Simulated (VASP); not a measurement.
A run of VASP 6.6.1 is set up as follows.

The input INCAR:

```
SYSTEM = Tb3Ag
ALGO = Normal
EDIFF = 1E-7
ENCUT = 520
GGA = PE
ISIF = 2
ISMEAR = -1
ISPIN = 2
LASPH = .True.
LCHARG = .False.
LMAXMIX = 6
LORBIT = 11
LREAL = .False.
LWAVE = .False.
MAGMOM = 6 6 6 0
NBANDS = 46
NELM = 150
PREC = Accurate
SIGMA = 0.05
```

File KPOINTS:

```
k-points
0
Gamma
  6 6 6
  0 0 0
```

POSCAR

```
Tb3Ag
1.0
    4.8002650000      0.0000000000      0.0000000000
    0.0000000000      4.8002650000      0.0000000000
    0.0000000000      0.0000000000      4.8002650000
Tb Ag
3 1
Direct
    0.5000000000      0.5000000000      0.0000000000
    0.5000000000      0.0000000000      0.5000000000
    0.0000000000      0.5000000000      0.5000000000
    0.0000000000      0.0000000000      0.0000000000
```

Potentials or basis: VASP PAW PBE potentials, release 64 (Tb, Ag).

Run with:

```sh
$ cat potpaw_PBE.64/Tb/POTCAR potpaw_PBE.64/Ag/POTCAR > POTCAR
$ mpirun -np 1 vasp_std > vasp.out
```

What does it give for the band gap on the k mesh?

None (metal or under the smearing width).

Estimate the pressure.

0.4 GPa.

Predict the site moments.

Tb +5.76; Ag +0.02 μB.

Caveat: the magnetic or orbital state may not be the lowest; spin-orbit coupling is left out, which moves the levels of the heavy elements; without U or exact exchange the f levels are misplaced, which can close gaps and shift moments and volumes. The state reached can hang on the start; a lower one may exist.

The PBE single point behind this (4 atoms in its input) took 15 min (wall time) on one MPI rank of Intel Xeon Platinum 8488C (Sapphire Rapids). The host was shared with other jobs, which can slow a run.
